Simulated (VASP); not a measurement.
Wanted: the native input for a VASP 6.6.1 run.

- Task: single point
- Functional: LDA
- Potentials or basis: VASP PAW PBE potentials, release 64 (Eu, Mg)
- Cutoff: 600 eV
- k mesh: 6 × 6 × 6
- Occupations: fermi-dirac, width 0.05 eV
- Spin: non-collinear spin, typed start, spin-orbit coupling
- Starting moments: [[0.0, 0.0, 6.9], [0.0, 0.0, 0.0]] μB
- Dipole correction: no
- Further INCAR settings: ALGO = Normal; EDIFF = 1e-06; NBANDS = 31

The structure of EuMg lies in POSCAR:

```
EuMg
1.0
    4.0413327600      0.0000000000      0.0000000000
    0.0000000000      4.0413327600      0.0000000000
    0.0000000000      0.0000000000      4.0413327600
Eu Mg
1 1
Direct
    0.5000000000      0.5000000000      0.5000000000
    0.0000000000      0.0000000000      0.0000000000
```

The input as run:

INCAR

```
PREC = Accurate
ENCUT = 600
EDIFF = 1E-6
ISMEAR = -1
SIGMA = 0.05
LREAL = False
LASPH = True
NELM = 200
ALGO = Normal
ISIF = 2
LWAVE = False
LCHARG = True
MAGMOM = 0 0 6.9 0 0 0
LORBIT = 11
LSORBIT = True
GGA_COMPAT = False
LORBMOM = True
LMAXMIX = 6
GGA = CA
LVHAR = True
NBANDS = 31
```

KPOINTS

```
Automatic mesh
0
Gamma
  6 6 6
```

Potentials or basis: VASP PAW PBE potentials, release 64 (Eu, Mg).

Command:

```console
$ cat potpaw_PBE.64/Eu/POTCAR potpaw_PBE.64/Mg/POTCAR > POTCAR
$ mpirun -np 1 vasp_ncl > vasp.out
```

It gave:

```
Pressure                                              : -3.2 GPa
Net moment                                            : 7.03 μB per cell
Valence electrons inside the program's atomic spheres : Eu 14.70; Mg 0.36
```

Caveat: the cell stands under tension; the PAW data sets were made with another functional, which shifts forces and pressure a little.

It took 2.6 min on 1 thread of Intel(R) Xeon(R) 6975P-C (Granite Rapids) (shared host), peak memory 0.39 GiB.
